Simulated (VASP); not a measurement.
# LaBi2ClO4 (P4/mmm) in VASP: a series of runs

Aim: see how the results for LaBi2ClO4 move with the level of theory and the settings. Levels: PBEsol+U, PBEsol. Tasks: relaxation of cell and atoms, single point.

All numbers are computed with VASP 6.6.1; they aren't measurements. Logs are shortened: lines on timing, memory, paths and dates and some standing lists are left out, and cuts for length are marked.

**1. The cell of the first run**

It takes space group P4/mmm (No. 123, tetragonal). The conventional cell has a = 3.989 Å, b = 3.989 Å, c = 9.333 Å, α = 90.00°, β = 90.00°, γ = 90.00°. Within 3.0 Å of Bi (site symmetry 4mm) lie 4 O at 2.27 Å. La (site symmetry 4/mmm) has 8 O at 2.50 Å within 3.3 Å. Within 4.6 Å of Cl (site symmetry 4/mmm) lie 8 Bi at 3.50 Å and 8 O at 3.73 Å and 4 Cl at 3.99 Å. O (site symmetry 2mm) has 2 Bi at 2.27 Å and 2 La at 2.50 Å and 4 O at 2.82 Å within 3.0 Å.

**2. Relaxation of cell and atoms, PBEsol+U**

File INCAR:

```
SYSTEM = LaBi2ClO4
  PREC = Accurate
  ENCUT = 600
  EDIFF = 1E-6
  ISMEAR = -1
  SIGMA = 0.05
  LREAL = .False.
  LASPH = .True.
  NELM = 150
  ALGO = Normal
  ISIF = 3
  LWAVE = .False.
  LCHARG = .False.
  LMAXMIX = 6
  LDAU = .True.
  LDAUTYPE = 2
  LDAUL = -1 3 -1 -1
  LDAUU = 0 4 0 0
  LDAUJ = 0 0 0 0
  LDAUPRINT = 1
  GGA = PS
  IBRION = 2
  NSW = 60
  EDIFFG = -0.01
```

File KPOINTS:

```
regular mesh
0
Gamma
  7 7 3
  0 0 0
```

File POSCAR:

```
LaBi2ClO4
1.0
    3.9888970000      0.0000000000      0.0000000000
    0.0000000000      3.9888970000      0.0000000000
    0.0000000000      0.0000000000      9.3331850000
Bi La Cl O
2 1 1 4
Direct
    0.5000000000      0.5000000000      0.7216230000
    0.5000000000      0.5000000000      0.2783770000
    0.0000000000      0.0000000000      0.0000000000
    0.0000000000      0.0000000000      0.5000000000
    0.5000000000      0.0000000000      0.8383440000
    0.5000000000      0.0000000000      0.1616560000
    0.0000000000      0.5000000000      0.8383440000
    0.0000000000      0.5000000000      0.1616560000
```

Potentials or basis: VASP PAW PBE potentials, release 64 (Bi_d, La, Cl, O).

Started as:

```sh
cat potpaw_PBE.64/Bi_d/POTCAR potpaw_PBE.64/La/POTCAR potpaw_PBE.64/Cl/POTCAR potpaw_PBE.64/O/POTCAR > POTCAR
mpirun -np 1 vasp_std > vasp.out
```

OUTCAR:

```text
SYSTEM = LaBi2ClO4
   PREC = Accurate
   ENCUT = 600
   EDIFF = 1E-6
   ISMEAR = -1
   LREAL = .False.
   LASPH = .True.
   NELM = 150
   ISIF = 3
   GGA = PS
   IBRION = 2
   NSW = 60
   EDIFFG = -0.01

 ion  position               nearest neighbor table
   1  0.500  0.500  0.722-   5 2.27   7 2.27   5 2.27   7 2.27
   2  0.500  0.500  0.278-   6 2.27   8 2.27   6 2.27   8 2.27
   3  0.000  0.000  0.000-   5 2.50   6 2.50   7 2.50   8 2.50   7 2.50   8 2.50   5 2.50   6 2.50

   4  0.000  0.000  0.500-
   5  0.500  0.000  0.838-   1 2.27   1 2.27   3 2.50   3 2.50
   6  0.500  0.000  0.162-   2 2.27   2 2.27   3 2.50   3 2.50
   7  0.000  0.500  0.838-   1 2.27   1 2.27   3 2.50   3 2.50
   8  0.000  0.500  0.162-   2 2.27   2 2.27   3 2.50   3 2.50

  LATTYP: Found a simple tetragonal cell.
 ALAT       =     3.9888970000
 C/A-ratio  =     2.3397909247

  Lattice vectors:

 A1 = (   3.9888970000,   0.0000000000,   0.0000000000)
 A2 = (   0.0000000000,   3.9888970000,   0.0000000000)
 A3 = (   0.0000000000,   0.0000000000,   9.3331850000)

Analysis of symmetry for initial positions (statically):
=====================================================================
 Subroutine PRICEL returns:
 Original cell was already a primitive cell.

 Routine SETGRP: Setting up the symmetry group for a
 simple tetragonal supercell.

 Subroutine GETGRP returns: Found 16 space group operations
 (whereof 16 operations were pure point group operations)
 out of a pool of 16 trial point group operations.

The static configuration has the point symmetry D_4h.

Analysis of symmetry for dynamics (positions and initial velocities):
=====================================================================
 Subroutine PRICEL returns:
 Original cell was already a primitive cell.

 Routine SETGRP: Setting up the symmetry group for a
 simple tetragonal supercell.

 Subroutine GETGRP returns: Found 16 space group operations
 (whereof 16 operations were pure point group operations)
 out of a pool of 16 trial point group operations.

The dynamic configuration has the point symmetry D_4h.

 Subroutine INISYM returns: Found 16 space group operations
 (whereof 16 operations are pure point group operations),
 and found     1 'primitive' translations

----------------------------------------------------------------------------------------

                                     Primitive cell

  volume of cell :     148.5031

  direct lattice vectors                    reciprocal lattice vectors
     3.988897000  0.000000000  0.000000000     0.250695869  0.000000000  0.000000000
     0.000000000  3.988897000  0.000000000     0.000000000  0.250695869  0.000000000
     0.000000000  0.000000000  9.333185000     0.000000000  0.000000000  0.107144560

  length of vectors
     3.988897000  3.988897000  9.333185000     0.250695869  0.250695869  0.107144560

  position of ions in fractional coordinates (direct lattice)
     0.500000000  0.500000000  0.721623000
     0.500000000  0.500000000  0.278377000
     0.000000000  0.000000000  0.000000000
     0.000000000  0.000000000  0.500000000
     0.500000000  0.000000000  0.838344000
     0.500000000  0.000000000  0.161656000
     0.000000000  0.500000000  0.838344000
     0.000000000  0.500000000  0.161656000

  ion indices of the primitive-cell ions
   primitive index   ion index
                 1           1
                 2           2
                 3           3
                 4           4
[... 106 lines left out ...]
 conjugate gradient relaxation of ions
 non-spin polarized calculation
  energy-cutoff  :      600.00
  volume of cell :      148.50
 maximum number of plane-waves:      4971
 NGX is ok and might be reduce to    32
   NGX = 15   NGY = 15   NGZ = 37

--------------------------------------- Ionic step        1  -------------------------------------------

 number of electron      72.0000000 magnetization

 Free energy of the ion-electron system (eV)
  ---------------------------------------------------
  ext. energy  EPLUGINS =         0.00000000
  ---------------------------------------------------
  free energy    TOTEN  =       -52.62435009 eV

  energy without entropy =      -52.62434988  energy(sigma->0) =      -52.62434998

------------------------ aborting loop because EDIFF is reached ----------------------------------------

  FORCE on cell =-STRESS in cart. coord.  units (eV):
  Direction    XX          YY          ZZ          XY          YZ          ZX
  --------------------------------------------------------------------------------------
  -------------------------------------------------------------------------------------
  Total       -3.1527911     -3.1527911     -2.7405030      0.0000000      0.0000000      0.0000000
  in kB      -34.0149830    -34.0149830    -29.5668696      0.0000000      0.0000000      0.0000000
  external PRESSURE =     -32.5322785 kB  Pullay stress =       0.0000000 kB
[... 107 lines left out ...]
  FREE ENERGIE OF THE ION-ELECTRON SYSTEM (eV)
  ---------------------------------------------------
  free  energy   TOTEN  =       -52.6715808284 eV

  energy  without entropy=      -52.6715806705  energy(sigma->0) =      -52.67158075

[... ionic steps 4 to 9 ...]

--------------------------------------- Ionic step       10  -------------------------------------------

 number of electron      71.9999978 magnetization

------------------------ aborting loop because EDIFF is reached ----------------------------------------
[... 73 lines left out ...]
  FREE ENERGIE OF THE ION-ELECTRON SYSTEM (eV)
  ---------------------------------------------------
  free  energy   TOTEN  =       -52.7176026272 eV

  energy  without entropy=      -52.7176020561  energy(sigma->0) =      -52.71760234

atom =   3  type =  2  l = 3

 onsite density matrix

spin component  1

  0.0089 -0.0000 -0.0032  0.0000 -0.0000  0.0000 -0.0000
 -0.0000  0.0059 -0.0000 -0.0000 -0.0000  0.0000  0.0000
 -0.0032 -0.0000  0.0113 -0.0000  0.0000 -0.0000 -0.0000
  0.0000 -0.0000 -0.0000  0.0110 -0.0000 -0.0000  0.0000
 -0.0000 -0.0000  0.0000 -0.0000  0.0113  0.0000  0.0032
  0.0000  0.0000 -0.0000 -0.0000  0.0000  0.0351 -0.0000
 -0.0000  0.0000 -0.0000  0.0000  0.0032 -0.0000  0.0089

spin component  2

  0.0089 -0.0000 -0.0032  0.0000 -0.0000  0.0000 -0.0000
 -0.0000  0.0059 -0.0000 -0.0000 -0.0000  0.0000  0.0000
 -0.0032 -0.0000  0.0113 -0.0000  0.0000 -0.0000 -0.0000
  0.0000 -0.0000 -0.0000  0.0110 -0.0000 -0.0000  0.0000
 -0.0000 -0.0000  0.0000 -0.0000  0.0113  0.0000  0.0032
  0.0000  0.0000 -0.0000 -0.0000  0.0000  0.0351 -0.0000
 -0.0000  0.0000 -0.0000  0.0000  0.0032 -0.0000  0.0089

 occupancies and eigenvectors

  o =  0.0059  v =  0.0000  1.0000 -0.0000 -0.0000 -0.0000  0.0000  0.0000  0.0000  0.0000  0.0000  0.0000  0.0000  0.0000  0.0000      0.0000  0.0000  0.0000  0.0000  0.0000  0.0000  0.0000  0.0000  0.0000  0.0000  0.0000  0.0000  0.0000  0.0000
  o =  0.0059  v =  0.0000  0.0000  0.0000  0.0000  0.0000  0.0000  0.0000  0.0000  1.0000 -0.0000 -0.0000 -0.0000  0.0000  0.0000      0.0000  0.0000  0.0000  0.0000  0.0000  0.0000  0.0000  0.0000  0.0000  0.0000  0.0000  0.0000  0.0000  0.0000
  o =  0.0067  v =  0.0000  0.0000  0.0000  0.0000  0.0000  0.0000  0.0000 -0.8254  0.0000 -0.5645  0.0000 -0.0000  0.0000 -0.0000      0.0000  0.0000  0.0000  0.0000  0.0000  0.0000  0.0000  0.0000  0.0000  0.0000  0.0000  0.0000  0.0000  0.0000
  o =  0.0067  v = -0.8254  0.0000 -0.5645  0.0000 -0.0000  0.0000 -0.0000  0.0000  0.0000  0.0000  0.0000  0.0000  0.0000  0.0000      0.0000  0.0000  0.0000  0.0000  0.0000  0.0000  0.0000  0.0000  0.0000  0.0000  0.0000  0.0000  0.0000  0.0000
  o =  0.0067  v =  0.0000 -0.0000  0.0000 -0.0000 -0.5645 -0.0000  0.8254  0.0000  0.0000  0.0000  0.0000  0.0000  0.0000  0.0000      0.0000  0.0000  0.0000  0.0000  0.0000  0.0000  0.0000  0.0000  0.0000  0.0000  0.0000  0.0000  0.0000  0.0000
  o =  0.0067  v =  0.0000  0.0000  0.0000  0.0000  0.0000  0.0000  0.0000  0.0000 -0.0000  0.0000 -0.0000 -0.5645 -0.0000  0.8254      0.0000  0.0000  0.0000  0.0000  0.0000  0.0000  0.0000  0.0000  0.0000  0.0000  0.0000  0.0000  0.0000  0.0000
  o =  0.0110  v =  0.0000  0.0000  0.0000  0.0000  0.0000  0.0000  0.0000  0.0000 -0.0000 -0.0000 -1.0000  0.0000 -0.0000 -0.0000      0.0000  0.0000  0.0000  0.0000  0.0000  0.0000  0.0000  0.0000  0.0000  0.0000  0.0000  0.0000  0.0000  0.0000
  o =  0.0110  v =  0.0000 -0.0000 -0.0000 -1.0000  0.0000 -0.0000 -0.0000  0.0000  0.0000  0.0000  0.0000  0.0000  0.0000  0.0000      0.0000  0.0000  0.0000  0.0000  0.0000  0.0000  0.0000  0.0000  0.0000  0.0000  0.0000  0.0000  0.0000  0.0000
  o =  0.0135  v =  0.0000  0.0000  0.0000  0.0000  0.0000  0.0000  0.0000  0.0000  0.0000  0.0000 -0.0000 -0.8254  0.0000 -0.5645      0.0000  0.0000  0.0000  0.0000  0.0000  0.0000  0.0000  0.0000  0.0000  0.0000  0.0000  0.0000  0.0000  0.0000
  o =  0.0135  v =  0.0000  0.0000  0.0000 -0.0000 -0.8254  0.0000 -0.5645  0.0000  0.0000  0.0000  0.0000  0.0000  0.0000  0.0000      0.0000  0.0000  0.0000  0.0000  0.0000  0.0000  0.0000  0.0000  0.0000  0.0000  0.0000  0.0000  0.0000  0.0000
  o =  0.0135  v =  0.5645  0.0000 -0.8254  0.0000 -0.0000  0.0000 -0.0000  0.0000  0.0000  0.0000  0.0000  0.0000  0.0000  0.0000      0.0000  0.0000  0.0000  0.0000  0.0000  0.0000  0.0000  0.0000  0.0000  0.0000  0.0000  0.0000  0.0000  0.0000
  o =  0.0135  v =  0.0000  0.0000  0.0000  0.0000  0.0000  0.0000  0.0000  0.5645  0.0000 -0.8254  0.0000 -0.0000  0.0000 -0.0000      0.0000  0.0000  0.0000  0.0000  0.0000  0.0000  0.0000  0.0000  0.0000  0.0000  0.0000  0.0000  0.0000  0.0000
  o =  0.0351  v =  0.0000  0.0000  0.0000 -0.0000 -0.0000  1.0000 -0.0000  0.0000  0.0000  0.0000  0.0000  0.0000  0.0000  0.0000      0.0000  0.0000  0.0000  0.0000  0.0000  0.0000  0.0000  0.0000  0.0000  0.0000  0.0000  0.0000  0.0000  0.0000
  o =  0.0351  v =  0.0000  0.0000  0.0000  0.0000  0.0000  0.0000  0.0000  0.0000  0.0000  0.0000 -0.0000 -0.0000  1.0000 -0.0000      0.0000  0.0000  0.0000  0.0000  0.0000  0.0000  0.0000  0.0000  0.0000  0.0000  0.0000  0.0000  0.0000  0.0000

--------------------------------------- Ionic step       12  -------------------------------------------

 number of electron      71.9999978 magnetization

 Free energy of the ion-electron system (eV)
  ---------------------------------------------------
  ext. energy  EPLUGINS =         0.00000000
  ---------------------------------------------------
  free energy    TOTEN  =       -52.71762918 eV

  energy without entropy =      -52.71762861  energy(sigma->0) =      -52.71762889

 E-fermi :   5.7034     XC(G=0): -10.5239

 val. band max:        5.0523394705   @ k =   0.4286   0.0000   0.3333
 cond. band min:       6.2220075709   @ k =   0.0000   0.0000   0.0000
 fundamental gap:      1.1696681003
 Fermi energy:         5.7034007740

 k-point     1 :       0.0000    0.0000    0.0000
  band No.  band energies     occupation
      1     -24.5936      2.00000
      2     -16.6957      2.00000
      3     -16.6927      2.00000
      4     -16.5963      2.00000
      5     -16.5690      2.00000
      6     -16.5621      2.00000
[... 944 lines left out ...]
  FREE ENERGIE OF THE ION-ELECTRON SYSTEM (eV)
  ---------------------------------------------------
  free  energy   TOTEN  =       -52.7176291770 eV

  energy  without entropy=      -52.7176286059  energy(sigma->0) =      -52.71762889

 reached required accuracy - stopping structural energy minimisation
```

It took 16 min on 1 thread of Intel Xeon 6975P-C (Granite Rapids), shared host; peak memory 0.38 GiB.

Results:

- Free energy: -52.7176 eV
- Relaxed volume: 17.52 Å³/atom
- Relaxed cell: a = 3.944 Å, b = 3.944 Å, c = 9.013 Å, α = 90.00°, β = 90.00°, γ = 90.00°
- Space group after relaxing (to 0.05 Å): P4/mmm (No. 123)
- Energy gained by relaxing: 11.7 meV/atom
- Ionic steps: 12
- Pressure after relaxing: -0.1 GPa
- Largest force after relaxing: 0.006 eV/Å
- Band gap on the k mesh: 1.17 eV, indirect (least direct gap 1.44 eV)

Forces in eV/Å, atoms in the order of the input:
```
Bi   0.000  0.000  0.001
Bi   0.000  0.000 -0.001
La   0.000  0.000  0.000
Cl   0.000  0.000  0.000
O    0.000  0.000  0.006
O    0.000  0.000 -0.006
O    0.000  0.000  0.006
O    0.000  0.000 -0.006
```

The path:
```
step  energy change (eV)  largest force (eV/Å)  pressure (GPa)  volume (Å³)
   1              0.0000                0.2525           -3.25       148.50
   2             -0.0019                0.9424            3.34       140.55
   3             -0.0472                0.3264           -0.12       144.40
   4             -0.0572                0.2260           -0.04       143.72
   5             -0.0733                0.2322            0.22       141.70
   6             -0.0816                0.1521            0.08       141.54
   7             -0.0910                0.0923           -0.23       141.12
   8             -0.0927                0.0591           -0.10       140.57
   9             -0.0927                0.0023            0.17       139.64
  10             -0.0932                0.0298            0.04       140.11
  11             -0.0933                0.0222           -0.09       140.24
  12             -0.0933                0.0061           -0.06       140.19
```

Final structure:
```xyz
8
Lattice="3.9438 0.0000 0.0000 0.0000 3.9438 0.0000 0.0000 0.0000 9.0133" Properties=species:S:1:pos:R:3 pbc="T T T"
Bi    1.9719    1.9719    6.4173
Bi    1.9719    1.9719    2.5961
La    0.0000    0.0000    0.0000
Cl    0.0000    0.0000    4.5067
O     1.9719    0.0000    7.4939
O     1.9719    0.0000    1.5194
O     0.0000    1.9719    7.4939
O     0.0000    1.9719    1.5194
```

Eigenvalues of the final occupation matrices:
| site | spin | trace | eigenvalues |
| --- | --- | --- | --- |
| site 3 f | 1 | 0.09 | 0.01 0.01 0.01 0.01 0.01 0.01 0.04 |
| site 3 f | 2 | 0.09 | 0.01 0.01 0.01 0.01 0.01 0.01 0.04 |

Caveat: the PAW data sets were made with another functional, which shifts forces and pressure a little; spin-orbit coupling is left out, which moves the levels of the heavy elements. A k mesh can miss the band edges.

**3. Relaxation of cell and atoms, PBEsol+U**

File INCAR:

```
SYSTEM = LaBi2ClO4
  ALGO = Normal
  EDIFF = 1E-7
  EDIFFG = -0.01
  ENCUT = 600
  GGA = PS
  IBRION = 2
  ISIF = 3
  ISMEAR = -1
  LASPH = .True.
  LCHARG = .False.
  LDAU = .True.
  LDAUJ = 0 0 0 0
  LDAUL = -1 3 -1 -1
  LDAUPRINT = 1
  LDAUTYPE = 2
  LDAUU = 0 8 0 0
  LMAXMIX = 6
  LREAL = .False.
  LWAVE = .False.
  NELM = 150
  NSW = 60
  PREC = Accurate
  SIGMA = 0.05
```

File KPOINTS:

```
k-points
0
Gamma
  7 7 3
  0 0 0
```

POSCAR is that of step 2.

Potentials or basis: VASP PAW PBE potentials, release 64 (Bi_d, La, Cl, O).

Started as:

```sh
cat potpaw_PBE.64/Bi_d/POTCAR potpaw_PBE.64/La/POTCAR potpaw_PBE.64/Cl/POTCAR potpaw_PBE.64/O/POTCAR > POTCAR
mpirun -np 1 vasp_std > vasp.out
```

Wall time 37 min (1 thread of Intel Xeon 6975P-C, shared host); peak memory 0.41 GiB.

Results (log left out):

* Free energy: -52.4093 eV
* Relaxed volume: 17.63 Å³/atom
* Relaxed cell: a = 3.951 Å, b = 3.951 Å, c = 9.039 Å, α = 90.00°, β = 90.00°, γ = 90.00°
* Space group after relaxing (to 0.05 Å): P4/mmm (No. 123)
* Energy gained by relaxing: 10.8 meV/atom
* Ionic steps: 13
* Pressure after relaxing: 0.0 GPa
* Largest force after relaxing: 0.004 eV/Å
* Band gap on the k mesh: 1.16 eV, indirect (least direct gap 1.42 eV)

Forces in eV/Å, atoms in the order of the input:
```
Bi   0.000  0.000 -0.004
Bi   0.000  0.000  0.004
La   0.000  0.000  0.000
Cl   0.000  0.000  0.000
O    0.000  0.000  0.003
O    0.000  0.000 -0.003
O    0.000  0.000  0.003
O    0.000  0.000 -0.003
```

The path:
```csv
step,energy change (eV),largest force (eV/Å),pressure (GPa),volume (Å³)
1,0.0000,0.3338,-2.46,148.50
2,-0.0069,0.8082,2.57,142.46
3,-0.0330,0.3029,0.09,145.25
4,-0.0452,0.2675,0.03,144.83
5,-0.0680,0.1611,-0.14,143.57
6,-0.0510,0.2509,-0.36,141.08
7,-0.0718,0.0952,-0.22,142.83
8,-0.0829,0.0173,-0.11,141.79
9,-0.0855,0.1012,-0.01,141.02
10,-0.0864,0.0693,0.22,140.84
11,-0.0866,0.0173,0.15,140.89
12,-0.0866,0.0126,-0.20,141.28
13,-0.0867,0.0038,-0.01,141.07
```

Final structure:
```xyz
8
Lattice="3.9505 0.0000 0.0000 0.0000 3.9505 0.0000 0.0000 0.0000 9.0391" Properties=species:S:1:pos:R:3 pbc="T T T"
Bi    1.9753    1.9753    6.4315
Bi    1.9753    1.9753    2.6077
La    0.0000    0.0000    9.0391
Cl    0.0000    0.0000    4.5196
O     1.9753    0.0000    7.5053
O     1.9753    0.0000    1.5338
O     0.0000    1.9753    7.5053
O     0.0000    1.9753    1.5338
```

Levels at points of the mesh, in eV from the valence-band top:
```
           k point  band 34  band 35  band 36  band 37  band 38  band 39
(0.00, 0.00, 0.00)    -0.27    -0.27    -0.26     1.16     3.91     5.38
```

Eigenvalues of the final occupation matrices:
| site | spin | trace | eigenvalues |
| --- | --- | --- | --- |
| site 3 f | 1 | 0.07 | 0.00 0.00 0.00 0.01 0.01 0.01 0.03 |
| site 3 f | 2 | 0.07 | 0.00 0.00 0.00 0.01 0.01 0.01 0.03 |

Caveat: the PAW data sets were made with another functional, which shifts forces and pressure a little; spin-orbit coupling is left out, which moves the levels of the heavy elements. A k mesh can miss the band edges.

**4. Single point, PBEsol**

This run uses another cell than the first one, of 17.45 Å³/atom, 0.940 times its volume.

File INCAR:

```
ALGO = Normal ; EDIFF = 1E-7
ENCUT = 520 ; GGA = PS
ISIF = 2 ; ISMEAR = -1
LASPH = T ; LCHARG = T
LELF = T ; LREAL = F
LVHAR = T ; LWAVE = F
NBANDS = 46 ; NELM = 60
PREC = Accurate ; SIGMA = 0.05
```

File KPOINTS:

```
k-points
0
Gamma
  7 7 3
```

Changes to POSCAR since step 3:

```diff
@@ -2,5 +2,5 @@
 1.0
-    3.9888970000      0.0000000000      0.0000000000
-    0.0000000000      3.9888970000      0.0000000000
-    0.0000000000      0.0000000000      9.3331850000
+    3.9074680903      0.0000000000      0.0000000000
+    0.0000000000      3.9074680903      0.0000000000
+    0.0000000000      0.0000000000      9.1426583761
 Bi La Cl O
```

Started as:

```sh
cat potpaw_PBE.64/Bi_d/POTCAR potpaw_PBE.64/La/POTCAR potpaw_PBE.64/Cl/POTCAR potpaw_PBE.64/O/POTCAR > POTCAR
mpirun -np 1 vasp_std > vasp.out
```

It took 2 min on 1 thread of Intel Xeon 6975P-C (Granite Rapids), shared host; peak memory 0.32 GiB.

Results (log left out):

| Property | Result |
| --- | --- |
| Free energy | -53.0744 eV |
| Pressure | 2.6 GPa |
| Largest force | 0.633 eV/Å |
| Band gap on the k mesh | 1.31 eV, indirect (least direct gap 1.72 eV) |

Forces on the atoms (eV/Å):
```
Bi   0.000  0.000 -0.633
Bi   0.000  0.000  0.633
La   0.000  0.000  0.000
Cl   0.000  0.000  0.000
O    0.000  0.000 -0.050
O    0.000  0.000  0.050
O    0.000  0.000 -0.050
O    0.000  0.000  0.050
```

Stress tensor (GPa, compression positive):
```
2.90 0.00 0.00
0.00 2.90 0.00
0.00 0.00 1.96
```

Levels at points of the mesh, in eV from the valence-band top:
```tsv
k point	band 33	band 34	band 35	band 36	band 37	band 38	band 39	band 40
(0.00, 0.00, 0.00)	-1.09	-0.48	-0.48	-0.41	1.31	3.73	5.77	5.81
```

Caveat: the PAW data sets were made with another functional, which shifts forces and pressure a little; spin-orbit coupling is left out, which moves the levels of the heavy elements. A k mesh can miss the band edges.

(Part 1 of 2 ends here.)
